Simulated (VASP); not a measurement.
## SiC with PBE: from relaxation to properties

What structure does SiC take at this level, and what are its properties? The steps: full relaxation (PBE), second relaxation, density, ELF and potential (PBE), band structure (PBE), total and projected DOS (PBE), electric field gradients (PBE), volume scan with PBE, fit for PBE and bands along the symmetry lines (PBE), changed input. The start is a cell from a database of measured crystal structures.

Main program and level: VASP 6.6.1; PBE; plane waves and PAW (Si, C).

## (1) Set-up

Before any relaxation, the start is as follows. It takes space group P6_3mc (No. 186, hexagonal). The conventional cell has a = 3.079 Å, b = 3.079 Å, c = 20.146 Å, α = 90.00°, β = 90.00°, γ = 120.00°. Nearest to Si lie 4 C at 1.88 to 1.89 Å. Nearest to C lie 4 Si at 1.88 to 1.89 Å. Nearest to C lie 4 Si at 1.88 to 1.89 Å. Farther neighbours are not listed.

Coordinates:

```cif
data_structure
_symmetry_space_group_name_H-M 'P6_3mc'
_symmetry_Int_Tables_number 186
_cell_length_a 3.0790
_cell_length_b 3.0790
_cell_length_c 20.1460
_cell_angle_alpha 90.000
_cell_angle_beta 90.000
_cell_angle_gamma 120.000
_cell_volume 165.40
loop_
_atom_site_label
_atom_site_type_symbol
_atom_site_symmetry_multiplicity
_atom_site_Wyckoff_symbol
_atom_site_fract_x
_atom_site_fract_y
_atom_site_fract_z
_atom_site_occupancy
Si1 Si 2 b 0.33333 0.66667 0.25000 1
Si2 Si 2 b 0.33333 0.66667 0.62500 1
Si3 Si 2 a 0.00000 0.00000 0.00000 1
Si4 Si 2 b 0.33333 0.66667 0.87500 1
C1 C 2 b 0.33333 0.66667 0.96900 1
C2 C 2 a 0.00000 0.00000 0.09400 1
C3 C 2 b 0.33333 0.66667 0.34400 1
C4 C 2 b 0.33333 0.66667 0.71900 1
```

## (2) Full relaxation (PBE)

The start need not lie at this functional's minimum. ISIF = 3 frees volume, shape and positions, and EDIFFG sets the threshold on forces and stress at which the search stops. PBE, the usual starting point, adds the gradient of the density.

File INCAR:

```
SYSTEM = SiC
PREC = Accurate
ENCUT = 520
EDIFF = 1E-06
NELM = 100
ISMEAR = 0
SIGMA = 0.05
LREAL = .FALSE.
ALGO = Normal
GGA = PE
NBANDS = 48
LORBIT = 11
LWAVE = .FALSE.
LCHARG = .FALSE.
KPAR = 8
IBRION = 2
NSW = 60
ISIF = 3
EDIFFG = -0.01
```

File POSCAR:

```
SiC
1.0
    3.0790000000      0.0000000000      0.0000000000
   -1.5395000000      2.6664922183      0.0000000000
    0.0000000000      0.0000000000     20.1460000000
Si C
8 8
Direct
    0.3333333333      0.6666666667      0.2500000000
    0.6666666667      0.3333333333      0.7500000000
    0.3333333333      0.6666666667      0.6250000000
    0.6666666667      0.3333333333      0.1250000000
    0.0000000000      0.0000000000      0.0000000000
    0.0000000000      0.0000000000      0.5000000000
    0.3333333333      0.6666666667      0.8750000000
    0.6666666667      0.3333333333      0.3750000000
    0.3333333333      0.6666666667      0.9690000000
    0.6666666667      0.3333333333      0.4690000000
    0.0000000000      0.0000000000      0.0940000000
    0.0000000000      0.0000000000      0.5940000000
    0.3333333333      0.6666666667      0.3440000000
    0.6666666667      0.3333333333      0.8440000000
    0.3333333333      0.6666666667      0.7190000000
    0.6666666667      0.3333333333      0.2190000000
```

File KPOINTS:

```
Automatic mesh
0
Gamma
8 8 2
0 0 0
```

PAW data sets: Si and C (PBE family, release 64).

Started as:

```sh
> mpirun -np 8 vasp_std
```

Output:

```text
[banner, memory and clock lines left out]
running    8 mpi-ranks, on    1 nodes
 distrk:  each k-point on    1 cores,    8 groups
 distr:  one band on    1 cores,    1 groups

 POSCAR found type information on POSCAR SiC
 POSCAR found :  2 types and      16 ions
|                                                                             |
|           W    W    AA    RRRRR   N    N  II  N    N   GGGG   !!!           |
|           W    W   A  A   R    R  NN   N  II  NN   N  G    G  !!!           |
|           W    W  A    A  R    R  N N  N  II  N N  N  G       !!!           |
|           W WW W  AAAAAA  RRRRR   N  N N  II  N  N N  G  GGG   !            |
|           WW  WW  A    A  R   R   N   NN  II  N   NN  G    G                |
|           W    W  A    A  R    R  N    N  II  N    N   GGGG   !!!           |
|                                                                             |
|     For optimal performance we recommend to set                             |
|       NCORE = 2 up to number-of-cores-per-socket                            |
|     NCORE specifies how many cores store one orbital (NPAR=cpu/NCORE).      |
|     This setting can greatly improve the performance of VASP for DFT.       |
|     The default, NCORE=1 might be grossly inefficient on modern             |
|     multi-core architectures or massively parallel machines. Do your        |
|     Unfortunately you need to use the default for GW and RPA                |
|     calculations (for HF NCORE is supported but not extensively tested      |
|     yet).                                                                   |
|                                                                             |

 LDA part: xc-table for (Slater+PW92), standard interpolation
 POSCAR, INCAR and KPOINTS ok, starting setup
 FFT: planning ... GRIDC
 FFT: planning ... GRID_SOFT
 FFT: planning ... GRID
 WAVECAR not read
 entering main loop
       N       E                     dE             d eps       ncg     rms          rms(c)
DAV:   1     0.168063735708E+03    0.16806E+03   -0.28855E+04  1920   0.119E+03
DAV:   2    -0.118385086338E+03   -0.28645E+03   -0.26920E+03  2504   0.213E+02
DAV:   3    -0.135054765455E+03   -0.16670E+02   -0.16547E+02  2488   0.483E+01
DAV:   4    -0.135315675503E+03   -0.26091E+00   -0.26033E+00  2456   0.690E+00
DAV:   5    -0.135321309133E+03   -0.56336E-02   -0.56297E-02  2416   0.964E-01    0.249E+01
DAV:   6    -0.120855523040E+03    0.14466E+02   -0.42525E+01  2392   0.209E+01    0.112E+01
DAV:   7    -0.120527712257E+03    0.32781E+00   -0.44215E+00  2528   0.691E+00    0.475E+00
DAV:   8    -0.120467998689E+03    0.59714E-01   -0.28517E-01  2328   0.184E+00    0.152E+00
DAV:   9    -0.120461367193E+03    0.66315E-02   -0.41051E-02  2392   0.810E-01    0.206E-01
DAV:  10    -0.120462274232E+03   -0.90704E-03   -0.31311E-03  2456   0.209E-01    0.110E-01
DAV:  11    -0.120462479706E+03   -0.20547E-03   -0.41137E-04  2288   0.974E-02    0.229E-02
DAV:  12    -0.120462481251E+03   -0.15443E-05   -0.17589E-05  2464   0.167E-02    0.104E-02
DAV:  13    -0.120462483263E+03   -0.20126E-05   -0.20693E-06  1736   0.615E-03    0.254E-03
DAV:  14    -0.120462483934E+03   -0.67052E-06   -0.29596E-07  1472   0.240E-03
   1 F= -.12046248E+03 E0= -.12046248E+03  d E =-.120462E+03
 curvature:   0.00 expect dE= 0.000E+00 dE for cont linesearch  0.000E+00
 trial: gam= 0.00000 g(F)=  0.594E-02 g(S)=  0.110E+00 ort = 0.000E+00 (trialstep = 0.100E+01)
 search vector abs. value=  0.116E+00
 bond charge predicted
       N       E                     dE             d eps       ncg     rms          rms(c)
DAV:   1    -0.120503694855E+03   -0.41212E-01   -0.23017E+00  2136   0.681E+00    0.158E+00
DAV:   2    -0.120471315877E+03    0.32379E-01   -0.81195E-02  2352   0.110E+00    0.810E-01
DAV:   3    -0.120462041110E+03    0.92748E-02   -0.28937E-02  2256   0.579E-01    0.163E-01
DAV:   4    -0.120461058482E+03    0.98263E-03   -0.27477E-03  2400   0.185E-01    0.772E-02
DAV:   5    -0.120460854317E+03    0.20416E-03   -0.27567E-04  2264   0.591E-02    0.617E-02
DAV:   6    -0.120460852178E+03    0.21388E-05   -0.12048E-05  2504   0.136E-02    0.420E-02
DAV:   7    -0.120460824363E+03    0.27815E-04   -0.17821E-05  2224   0.154E-02    0.637E-03
DAV:   8    -0.120460824618E+03   -0.25513E-06   -0.28684E-06  1744   0.598E-03
   2 F= -.12046082E+03 E0= -.12046082E+03  d E =0.165932E-02
[...]
3 F= -.12049045E+03 E0= -.12049045E+03  d E =-.279672E-01
[...]
4 F= -.12049063E+03 E0= -.12049063E+03  d E =-.174154E-03
[...]
5 F= -.12049063E+03 E0= -.12049063E+03  d E =-.178960E-03
 curvature:  -0.39 expect dE=-0.540E-04 dE for cont linesearch -0.665E-07
 trial: gam= 0.31732 g(F)=  0.101E-03 g(S)=  0.380E-04 ort =-0.897E-05 (trialstep = 0.873E+00)
 search vector abs. value=  0.181E-03
 bond charge predicted
       N       E                     dE             d eps       ncg     rms          rms(c)
DAV:   1    -0.120490687487E+03   -0.56581E-04   -0.10432E-02  1984   0.459E-01    0.313E-02
DAV:   2    -0.120490693528E+03   -0.60418E-05   -0.21482E-04  2488   0.605E-02    0.148E-02
DAV:   3    -0.120490688238E+03    0.52905E-05   -0.75906E-06  2488   0.167E-02    0.758E-03
DAV:   4    -0.120490687924E+03    0.31355E-06   -0.10401E-05  2456   0.133E-02    0.321E-03
DAV:   5    -0.120490687921E+03    0.36707E-08   -0.97129E-07  1392   0.462E-03
   6 F= -.12049069E+03 E0= -.12049069E+03  d E =-.578614E-04
 trial-energy change:   -0.000058  1 .order   -0.000057   -0.000119    0.000005
 step:   0.8355(harm=  0.8355)  dis= 0.00090  next Energy=  -120.490687 (dE=-0.571E-04)
 reached required accuracy - stopping structural energy minimisation
```

It took 75 s on 8 MPI ranks of AMD EPYC 9R14 (Zen 4), shared host; peak memory 3 GiB; 8.9 min of CPU time.

The logs omit lines about the potential files and the build; timing stands in the text.

OUTCAR, selected parts (step 2):

```text
ion  position               nearest neighbor table
   1  0.333  0.667  0.250-  16 1.88  16 1.88  16 1.88  13 1.89   8 3.08   4 3.08   4 3.08   8 3.08
                             8 3.08   4 3.08
   2  0.667  0.333  0.750-  15 1.88  15 1.88  15 1.88  14 1.89   3 3.08   7 3.08   7 3.08   3 3.08
                             7 3.08   3 3.08
   3  0.333  0.667  0.625-  12 1.88  12 1.88  12 1.88  15 1.89   6 3.08   2 3.08   2 3.08   6 3.08
                             6 3.08   2 3.08
   4  0.667  0.333  0.125-  11 1.88  11 1.88  11 1.88  16 1.89   5 3.08   1 3.08   1 3.08   5 3.08
                             5 3.08   1 3.08
   5  0.000  0.000  0.000-   9 1.88   9 1.88   9 1.88  11 1.89   7 3.08   4 3.08   7 3.08   4 3.08
                             7 3.08   4 3.08
   6  0.000  0.000  0.500-  10 1.88  10 1.88  10 1.88  12 1.89   8 3.08   3 3.08   8 3.08   3 3.08
                             3 3.08   8 3.08
   7  0.333  0.667  0.875-  14 1.88  14 1.88  14 1.88   9 1.89   2 3.08   5 3.08   2 3.08   5 3.08
                             5 3.08   2 3.08
   8  0.667  0.333  0.375-  13 1.88  13 1.88  13 1.88  10 1.89   6 3.08   1 3.08   1 3.08   6 3.08
                             6 3.08   1 3.08
   9  0.333  0.667  0.969-   5 1.88   5 1.88   5 1.88   7 1.89
  10  0.667  0.333  0.469-   6 1.88   6 1.88   6 1.88   8 1.89
  11  0.000  0.000  0.094-   4 1.88   4 1.88   4 1.88   5 1.89
  12  0.000  0.000  0.594-   3 1.88   3 1.88   3 1.88   6 1.89
  13  0.333  0.667  0.344-   8 1.88   8 1.88   8 1.88   1 1.89
  14  0.667  0.333  0.844-   7 1.88   7 1.88   7 1.88   2 1.89
  15  0.333  0.667  0.719-   2 1.88   2 1.88   2 1.88   3 1.89
  16  0.667  0.333  0.219-   1 1.88   1 1.88   1 1.88   4 1.89

  LATTYP: Found a hexagonal cell.
 ALAT       =     3.0790000000
 C/A-ratio  =     6.5430334524

 Subroutine GETGRP returns: Found 12 space group operations
 (whereof  6 operations were pure point group operations)

The static configuration has the point symmetry C_3v.
 The point group associated with its full space group is C_6v.

 Found     20 irreducible k-points:

   k-points           NKPTS =     20   k-points in BZ     NKDIM =     20   number of bands    NBANDS=     48

   dimension x,y,z NGX =    24 NGY =   24 NGZ =  150
   dimension x,y,z NGXF=    48 NGYF=   48 NGZF=  300

   ENCUT  =  520.0 eV  38.22 Ry    6.18 a.u.   5.72  5.72 37.46*2*pi/ulx,y,z

   NELECT =      64.0000    total number of electrons

 k-points in reciprocal lattice and weights: Automatic mesh
   0.00000000  0.00000000  0.00000000       0.008
   0.12500000  0.00000000  0.00000000       0.047
   0.25000000  0.00000000  0.00000000       0.047
   0.37500000  0.00000000  0.00000000       0.047
   0.50000000  0.00000000  0.00000000       0.023
   0.12500000  0.12500000  0.00000000       0.047
   0.25000000  0.12500000  0.00000000       0.094
   0.37500000  0.12500000  0.00000000       0.094
   0.25000000  0.25000000  0.00000000       0.047
[...]
0.25000000  0.25000000  0.50000000       0.047
   0.37500000  0.25000000  0.50000000       0.047

 average (electrostatic) potential at core
       1 -80.6209       2 -80.6209       3 -80.5809       4 -80.5809       5 -80.5494
       6 -80.5494       7 -80.5454       8 -80.5454       9 -44.9615      10 -44.9615
      11 -44.9867      12 -44.9867      13 -44.9574      14 -44.9574      15 -45.0433
      16 -45.0433

 E-fermi :   8.2091

 k-point     1 :       0.0000    0.0000    0.0000
  band No.  band energies     occupation
    ...
     28       7.8051      2.00000
     29       7.8051      2.00000
     30       7.9520      2.00000
     31       7.9816      2.00000
     32       7.9816      2.00000
     33      13.0674      0.00000
     34      13.1318      0.00000
     35      13.4579      0.00000
     36      13.7207      0.00000
     37      13.9168      0.00000
    ...

 k-point     2 :       0.1250    0.0000    0.0000
  band No.  band energies     occupation
    ...
     28       7.2001      2.00000
     29       7.5717      2.00000
     30       7.6120      2.00000
     31       7.7896      2.00000
     32       7.8613      2.00000
     33      13.1847      0.00000
     34      13.3345      0.00000
     35      13.4392      0.00000
     36      13.8224      0.00000
     37      13.9020      0.00000
    ...

 k-point     3 :       0.2500    0.0000    0.0000
  band No.  band energies     occupation
    ...
     28       6.7438      2.00000
     29       7.0815      2.00000
     30       7.1133      2.00000
     31       7.3309      2.00000
     32       7.4595      2.00000
     33      11.5955      0.00000
     34      11.7328      0.00000
     35      11.9964      0.00000
     36      12.4155      0.00000
     37      12.9325      0.00000
    ...

  Total        0.0153881      0.0153881     -0.0003952      0.0000000      0.0000000      0.0000000
  in kB        0.1468008      0.1468008     -0.0037703      0.0000000      0.0000000      0.0000000
  external PRESSURE =       0.0966104 kB  Pullay stress =       0.0000000 kB

  energy-cutoff  :      520.00
  volume of cell :      167.95
      direct lattice vectors                 reciprocal lattice vectors
     3.095188340  0.000000000  0.000000000     0.323082117  0.186531547 -0.000000000
    -1.547594170  2.680511732 -0.000000000     0.000000000  0.373063094  0.000000000
     0.000000000  0.000000000 20.242460093    -0.000000000  0.000000000  0.049401110

 POSITION                                       TOTAL-FORCE (eV/Angst)
 -----------------------------------------------------------------------------------
     -0.00000      1.78701      5.06276         0.000000     -0.000000     -0.002506
      1.54759      0.89350     15.18399        -0.000000      0.000000     -0.002506
     -0.00000      1.78701     12.65180         0.000000      0.000000     -0.007863
      1.54759      0.89350      2.53057        -0.000000     -0.000000     -0.007863
     -1.54759      2.68051      0.00196        -0.000000     -0.000000     -0.003175
      0.00000      0.00000     10.12319         0.000000     -0.000000     -0.003175
     -0.00000      1.78701     17.71571        -0.000000     -0.000000     -0.000229
      1.54759      0.89350      7.59448         0.000000     -0.000000     -0.000229
     -0.00000      1.78701     19.61288         0.000000      0.000000      0.009771
      1.54759      0.89350      9.49165        -0.000000     -0.000000      0.009771
     -1.54759      2.68051      1.90021        -0.000000     -0.000000     -0.002731
      0.00000      0.00000     12.02145         0.000000      0.000000     -0.002731
     -0.00000      1.78701      6.96566         0.000000      0.000000     -0.000925
      1.54759      0.89350     17.08689         0.000000     -0.000000     -0.000925
     -0.00000      1.78701     14.54879         0.000000      0.000000      0.007658
      1.54759      0.89350      4.42756         0.000000     -0.000000      0.007658
 -----------------------------------------------------------------------------------
    total drift:                                0.000000      0.000000      0.001672

  FREE ENERGIE OF THE ION-ELECTRON SYSTEM (eV)
  ---------------------------------------------------
  free  energy   TOTEN  =      -120.4906879206 eV

  energy  without entropy=     -120.4906879206  energy(sigma->0) =     -120.49068792

 reached required accuracy - stopping structural energy minimisation

 total charge
# of ion       s       p       d       tot
------------------------------------------
    1        0.706   0.960   0.000   1.666
    2        0.706   0.960   0.000   1.666
    3        0.706   0.961   0.000   1.668
    4        0.706   0.961   0.000   1.668
    5        0.706   0.961   0.000   1.668
    6        0.706   0.961   0.000   1.668
    7        0.707   0.958   0.000   1.665
    8        0.707   0.958   0.000   1.665
    9        0.836   1.695   0.000   2.531
   10        0.836   1.695   0.000   2.531
   11        0.836   1.696   0.000   2.532
   12        0.836   1.696   0.000   2.532
   13        0.836   1.696   0.000   2.532
   14        0.836   1.696   0.000   2.532
   15        0.836   1.694   0.000   2.530
   16        0.836   1.694   0.000   2.530
--------------------------------------------------
tot         12.340  21.244   0.000  33.584

[... 3 further parts left out ...]
```

The gap is read on the k-mesh alone, so it is an upper bound where the band edges lie off the mesh. The run keeps the 12 symmetry operations of its start, so it cannot find a distortion of lower symmetry.

Relaxation path:

| step | energy less that of the first step (eV) | largest force (eV/Å) | pressure (GPa) | volume (Å³) |
| --- | --- | --- | --- | --- |
| 1 | 0.0000 | 0.1568 | 3.35 | 165.40 |
| 2 | 0.0017 | 0.1193 | -3.26 | 170.64 |
| 3 | -0.0280 | 0.0318 | 0.00 | 167.95 |
| 4 | -0.0281 | 0.0251 | -0.03 | 167.98 |
| 5 | -0.0281 | 0.0217 | -0.03 | 167.97 |
| 6 | -0.0282 | 0.0098 | 0.01 | 167.95 |

| conventional cell, symmetrised | before | after | change |
| --- | --- | --- | --- |
| a (Å) | 3.079 | 3.095 | +0.5 % |
| b (Å) | 3.079 | 3.095 | +0.5 % |
| c (Å) | 20.146 | 20.242 | +0.5 % |
| volume (Å³/atom) | 10.34 | 10.50 | +1.5 % |

The relaxed structure:

```
Si C
1.0
     3.09519    0.00000    0.00000
    -1.54759    2.68051    0.00000
     0.00000    0.00000   20.24246
Si C
8 8
Direct
  0.33333 0.66667 0.25011
  0.66667 0.33333 0.75011
  0.33333 0.66667 0.62501
  0.66667 0.33333 0.12501
  0.00000 0.00000 0.00010
  0.00000 0.00000 0.50010
  0.33333 0.66667 0.87518
  0.66667 0.33333 0.37518
  0.33333 0.66667 0.96890
  0.66667 0.33333 0.46890
  0.00000 0.00000 0.09387
  0.00000 0.00000 0.59387
  0.33333 0.66667 0.34411
  0.66667 0.33333 0.84411
  0.33333 0.66667 0.71873
  0.66667 0.33333 0.21873
```

Numbers from this step:

- electrons: 64
- bands: 48
- irreducible k-points: 20
- symmetry operations: 12
- free energy (TOTEN): -120.4907 eV
- Fermi energy: 8.209 eV
- pressure: 0.009661 GPa
- metallic: no
- valence top at k: 0, 0, 0
- conduction bottom at k: 0.5, 0, 0
- least direct gap at k: 0.5, 0, 0
- SCF cycles over all ionic steps: 42
- gap on the k-mesh: 1.775 eV
- least direct gap on the k-mesh: 2.860 eV

It ends with a largest force of 0.010 eV/Å and a pressure of 0.01 GPa. The volume lies +1.5 % from that of the database's start.

(Part 1 of 6 ends here.)

[Lines on the potential files, build, host, timing and source positions are cut from VASP's logs without a mark.]

[Logs are printed without paths, hosts, clocks, repeated set-up lines and the standing remarks that a program may print on its own settings, such as how far it seeks lower states.]

[Hosts, paths, dates, database ids (printed as entryN), source tags and the programs' standing remarks are cut or masked in the printed files.]

[A measured line is paired with the nearest computed mode of its activity, which favours agreement.]

[In band tables of VASP the shares of atoms and orbitals are scaled to a sum of 1 inside the atoms' spheres.]
